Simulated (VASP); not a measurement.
# VW (Cmmm) in VASP: a series of runs, part 2 of 2

VASP 6.6.1.

### Step 3. Single point, PBEsol, collinear spin, zero start

Contents of INCAR:

```
  ALGO = Normal
  EDIFF = 1E-6
  ENCUT = 520
  GGA = PS
  ISIF = 2
  ISMEAR = -1
  ISPIN = 2
  LASPH = True
  LCHARG = False
  LMAXMIX = 4
  LORBIT = 11
  LREAL = False
  LWAVE = False
  MAGMOM = 0 0
  NBANDS = 24
  NELM = 150
  NUPDOWN = 0.0
  PREC = Accurate
  SIGMA = 0.03
```

Contents of KPOINTS:

```
k-points
0
Gamma
  11 11 7
```

Contents of POSCAR:

```
VW
1.0
    1.5450453300     -2.2194217362      0.0000000000
    1.5450453300      2.2194217362      0.0000000000
    0.0000000000      0.0000000000      4.2714039101
V W
1 1
Direct
    0.0000000000      0.0000000000      0.0000000000
    0.5000000000      0.5000000000      0.5000000000
```

Potentials or basis: VASP PAW PBE potentials, release 64 (V_sv, W_sv).

Run with:

```sh
$ cat potpaw_PBE.64/V_sv/POTCAR potpaw_PBE.64/W_sv/POTCAR > POTCAR
$ mpirun -np 1 vasp_std > vasp.out
```

OUTCAR:

```text
EDIFF = 1E-6
   ENCUT = 520
   GGA = PS
   ISIF = 2
   ISMEAR = -1
   ISPIN = 2
   LASPH = True
   LORBIT = 11
   LREAL = False
   NELM = 150
   NUPDOWN = 0.0
   PREC = Accurate

 ion  position               nearest neighbor table
   1  0.000  0.000  0.000-   2 2.64   2 2.64   2 2.64   2 2.64   2 3.08   2 3.08   2 3.08   2 3.08

   2  0.500  0.500  0.500-   1 2.64   1 2.64   1 2.64   1 2.64   1 3.08   1 3.08   1 3.08   1 3.08

  LATTYP: Found a base centered orthorhombic cell.
 ALAT       =     3.0900906600
 B/A-ratio  =     1.4364767772
 C/A-ratio  =     1.3822908063

  Lattice vectors:

 A1 = (   1.5450453300,  -2.2194217362,   0.0000000000)
 A2 = (   1.5450453300,   2.2194217362,   0.0000000000)
 A3 = (   0.0000000000,   0.0000000000,   4.2714039101)

Analysis of symmetry for initial positions (statically):
=====================================================================
 Subroutine PRICEL returns:
 Original cell was already a primitive cell.

 Routine SETGRP: Setting up the symmetry group for a
 base centered orthorhombic supercell.

[... 840 lines left out ...]
 spin component 2

 k-point     1 :       0.0000    0.0000    0.0000
  band No.  band energies     occupation
      1     -63.1556      1.00000
      2     -53.3335      1.00000
      3     -27.9398      1.00000
      4     -27.2310      1.00000
      5     -26.9730      1.00000
      6     -26.8063      1.00000
[... 637 lines left out ...]
     23      26.1265      0.00000
     24      27.6836      0.00000

 [... further k-points ...]
[... 5 lines left out ...]
  --------------------------------------------------------------------------------------
  -------------------------------------------------------------------------------------
  Total       -1.0166192     -0.9487656     -0.8579866      0.0000000      0.0000000      0.0000000
  in kB      -55.6015875    -51.8904944    -46.9255526      0.0000000      0.0000000      0.0000000
  external PRESSURE =     -51.4725448 kB  Pullay stress =       0.0000000 kB

 VOLUME and BASIS-vectors are now :
 -----------------------------------------------------------------------------
  energy-cutoff  :      520.00
  volume of cell :       29.29
      direct lattice vectors                 reciprocal lattice vectors
     1.545045330 -2.219421736  0.000000000     0.323615101 -0.225283907  0.000000000
     1.545045330  2.219421736  0.000000000     0.323615101  0.225283907  0.000000000
     0.000000000  0.000000000  4.271403910     0.000000000  0.000000000  0.234115064

 POSITION                                       TOTAL-FORCE (eV/Angst)
 -----------------------------------------------------------------------------------
      0.00000      0.00000      0.00000        -0.000000      0.000000      0.000000
      1.54505      0.00000      2.13570         0.000000     -0.000000      0.000000
 -----------------------------------------------------------------------------------
    total drift:                                0.000000      0.000000      0.000000

  FREE ENERGIE OF THE ION-ELECTRON SYSTEM (eV)
  ---------------------------------------------------
  free  energy   TOTEN  =       -23.5725417817 eV

  energy  without entropy=      -23.5671431850  energy(sigma->0) =      -23.56984248

 total charge

# of ion       s       p       d       tot
------------------------------------------
    1        2.317   6.238   3.079  11.634
    2        2.432   6.306   3.431  12.169
--------------------------------------------------
tot          4.750  12.544   6.510  23.804

 magnetization (x)

# of ion       s       p       d       tot
------------------------------------------
    1       -0.000  -0.000  -0.000  -0.000
    2        0.000   0.000   0.000   0.000
--------------------------------------------------
tot         -0.000   0.000  -0.000  -0.000
```

OSZICAR:

```text
N       E                     dE             d eps       ncg     rms          rms(c)
DAV:   1     0.281885460965E+03    0.28189E+03   -0.14414E+04 13832   0.129E+03
DAV:   2    -0.178088173733E+02   -0.29969E+03   -0.28910E+03 14864   0.419E+02
DAV:   3    -0.261002742308E+02   -0.82915E+01   -0.82360E+01 15744   0.756E+01
DAV:   4    -0.261585196798E+02   -0.58245E-01   -0.58239E-01 15520   0.669E+00
DAV:   5    -0.261593328667E+02   -0.81319E-03   -0.81318E-03 15912   0.735E-01    0.296E+01
DAV:   6    -0.262859974673E+02   -0.12666E+00   -0.24548E+01 15152   0.378E+01    0.162E+01
DAV:   7    -0.245029756654E+02    0.17830E+01   -0.32314E+01 15936   0.309E+01    0.106E+01
DAV:   8    -0.235889860311E+02    0.91399E+00   -0.28813E+00 15760   0.108E+01    0.147E+00
DAV:   9    -0.235752351646E+02    0.13751E-01   -0.65537E-02 15760   0.209E+00    0.634E-01
DAV:  10    -0.235740020554E+02    0.12331E-02   -0.12421E-02 15120   0.133E+00    0.431E-01
DAV:  11    -0.235725897204E+02    0.14123E-02   -0.62044E-03 16192   0.816E-01    0.679E-02
DAV:  12    -0.235725447933E+02    0.44927E-04   -0.26836E-04 17152   0.174E-01    0.228E-02
DAV:  13    -0.235725418535E+02    0.29398E-05   -0.16283E-05 16152   0.335E-02    0.657E-03
DAV:  14    -0.235725417817E+02    0.71794E-07   -0.64345E-07  8240   0.731E-03
   1 F= -.23572542E+02 E0= -.23569842E+02  d E =-.539860E-02  mag=    -0.0000
```

stdout:

```text
POSCAR found type information on POSCAR V W
 POSCAR found :  2 types and       2 ions
 scaLAPACK will be used
 -----------------------------------------------------------------------------
|                                                                             |
|                                                                             |
|     You enforced a specific xc type in the INCAR file but a different       |
|     I HOPE YOU KNOW WHAT YOU ARE DOING!                                     |
|                                                                             |
 -----------------------------------------------------------------------------

 LDA part: xc-table for (Slater+PW92), standard interpolation
 POSCAR, INCAR and KPOINTS ok, starting setup
 FFT: planning ... GRIDC
 FFT: planning ... GRID_SOFT
 FFT: planning ... GRID
 WAVECAR not read
 entering main loop
```

It took 64 s on 1 thread of Intel Xeon 6975P-C (Granite Rapids), shared host; peak memory 0.26 GiB.

What came out:

* Free energy: -23.5725 eV
* Pressure: -5.1 GPa
* Net moment: 0.00 μB per cell
* Valence electrons inside the program's atomic spheres: V 11.63; W 12.17

Caveat: the cell stands under tension; the PAW data sets were made with another functional, which shifts forces and pressure a little; spin-orbit coupling is left out, which moves the levels of the heavy elements; the total moment is fixed, so each spin has its own Fermi level.

### Step 4. Single point, PBEsol, collinear spin, ferromagnetic start

Contents of INCAR:

```
SYSTEM = VW
PREC = Accurate
ENCUT = 520
EDIFF = 1E-6
ISMEAR = -1
SIGMA = 0.03
LREAL = .False.
LASPH = .True.
NELM = 150
ALGO = Normal
ISIF = 2
LWAVE = .False.
LCHARG = .False.
ISPIN = 2
MAGMOM = 2 1
LORBIT = 11
LMAXMIX = 4
GGA = PS
NBANDS = 24
```

Contents of KPOINTS:

```
Automatic mesh
0
Gamma
  11 11 7
  0 0 0
```

POSCAR is that of step 3.

Run with:

```sh
$ cat potpaw_PBE.64/V_sv/POTCAR potpaw_PBE.64/W_sv/POTCAR > POTCAR
$ mpirun -np 1 vasp_std > vasp.out
```

Run time: 64 s. Hardware: 1 thread of Intel Xeon 6975P-C (Granite Rapids), shared host; peak memory 0.26 GiB.

It converged, with:

```yaml
Free_energy: -23.5725 eV
Pressure: -5.2 GPa
Net_moment: 0.00 μB per cell
Valence_electrons_inside_the_program's_atomic_spheres: V 11.63; W 12.17
```

Stress tensor (GPa, compression positive):
```
-5.55  0.00  0.00
 0.00 -5.17  0.00
 0.00  0.00 -4.76
```

Levels at points of the mesh, in eV from the Fermi level:
Spin up:
```tsv
k point	band 12	band 13	band 14	band 15	band 16	band 17
(0.00, 0.00, 0.00)	-0.28	-0.02	0.31	1.83	2.14	2.15
```
Spin down:
```csv
k point,band 12,band 13,band 14,band 15,band 16,band 17
"(0.00, 0.00, 0.00)",-0.28,-0.02,0.31,1.83,2.14,2.15
```

Caveat: the cell stands under tension; the PAW data sets were made with another functional, which shifts forces and pressure a little; spin-orbit coupling is left out, which moves the levels of the heavy elements.

### Step 5. Single point, PBEsol, collinear spin

Changes to INCAR since step 4:

```diff
@@ -14,4 +14,5 @@
 ISPIN = 2
-MAGMOM = 2 1
+MAGMOM = 0.05 0.05
 LORBIT = 11
+NUPDOWN = 0.1
 LMAXMIX = 4
```

Contents of KPOINTS:

```
regular mesh
0
Gamma
  11 11 7
  0 0 0
```

POSCAR is that of step 4.

Potentials or basis: VASP PAW PBE potentials, release 64 (V_sv, W_sv).

Run with:

```sh
$ cat potpaw_PBE.64/V_sv/POTCAR potpaw_PBE.64/W_sv/POTCAR > POTCAR
$ mpirun -np 1 vasp_std > vasp.out
```

OUTCAR:

```text
SYSTEM = VW
   PREC = Accurate
   ENCUT = 520
   EDIFF = 1E-6
   ISMEAR = -1
   LREAL = .False.
   LASPH = .True.
   NELM = 150
   ISIF = 2
   ISPIN = 2
   LORBIT = 11
   NUPDOWN = 0.1
   GGA = PS

 ion  position               nearest neighbor table
   1  0.000  0.000  0.000-   2 2.64   2 2.64   2 2.64   2 2.64   2 3.08   2 3.08   2 3.08   2 3.08

   2  0.500  0.500  0.500-   1 2.64   1 2.64   1 2.64   1 2.64   1 3.08   1 3.08   1 3.08   1 3.08

  LATTYP: Found a base centered orthorhombic cell.
 ALAT       =     3.0900906600
 B/A-ratio  =     1.4364767772
 C/A-ratio  =     1.3822908063

  Lattice vectors:

 A1 = (   1.5450453300,  -2.2194217362,   0.0000000000)
[... 1511 lines left out ...]
 VOLUME and BASIS-vectors are now :
 -----------------------------------------------------------------------------
  energy-cutoff  :      520.00
  volume of cell :       29.29
      direct lattice vectors                 reciprocal lattice vectors
     1.545045330 -2.219421736  0.000000000     0.323615101 -0.225283907  0.000000000
     1.545045330  2.219421736  0.000000000     0.323615101  0.225283907  0.000000000
     0.000000000  0.000000000  4.271403910     0.000000000  0.000000000  0.234115064

 POSITION                                       TOTAL-FORCE (eV/Angst)
 -----------------------------------------------------------------------------------
      0.00000      0.00000      0.00000         0.000000     -0.000000      0.000000
      1.54505      0.00000      2.13570        -0.000000      0.000000      0.000000
 -----------------------------------------------------------------------------------
    total drift:                                0.000000      0.000000      0.000000

  FREE ENERGIE OF THE ION-ELECTRON SYSTEM (eV)
  ---------------------------------------------------
  free  energy   TOTEN  =       -23.5710609810 eV

  energy  without entropy=      -23.5661293856  energy(sigma->0) =      -23.56859518

 total charge

# of ion       s       p       d       tot
------------------------------------------
    1        2.317   6.238   3.078  11.634
    2        2.432   6.307   3.430  12.169
--------------------------------------------------
tot          4.750  12.545   6.508  23.803

 magnetization (x)

# of ion       s       p       d       tot
------------------------------------------
    1        0.001   0.004   0.064   0.069
    2        0.000   0.005   0.007   0.012
--------------------------------------------------
tot          0.001   0.009   0.071   0.081
```

Run time: 71 s. Hardware: 1 thread of Intel Xeon 6975P-C (Granite Rapids), shared host; peak memory 0.26 GiB.

Results:

```
Free energy                                           : -23.5711 eV
Pressure                                              : -5.1 GPa
Net moment                                            : 0.10 μB per cell
Site moments                                          : V +0.07; W +0.01 μB
Valence electrons inside the program's atomic spheres : V 11.63; W 12.17
```

Caveat: the cell stands under tension; the PAW data sets were made with another functional, which shifts forces and pressure a little; spin-orbit coupling is left out, which moves the levels of the heavy elements; the total moment is fixed, so each spin has its own Fermi level.

### Step 6. Summary

| spin | fixed moment (μB) | gap on the mesh (eV) | pressure (GPa) | moment (μB) |
| --- | --- | --- | --- | --- |
| off | - | none | -5.1 | - |
| collinear, zero start | 0.0 | - | -5.1 | 0.00 |
| collinear, ferromagnetic start | - | none | -5.2 | 0.00 |
| collinear | 0.1 | - | -5.1 | 0.10 |

Alike in all rows: task single point; level PBEsol; potentials or basis VASP PAW PBE potentials, release 64 (V_sv, W_sv); cell as given; k mesh 11 × 11 × 7; cutoff (eV) 520; smearing fermi-dirac 0.03 eV.

Caveats: the cell stands under tension; the PAW data sets were made with another functional, which shifts forces and pressure a little; spin-orbit coupling is left out, which moves the levels of the heavy elements; the total moment is fixed, so each spin has its own Fermi level (at least some runs).

Absolute energies hang on the potentials; compare differences alone.
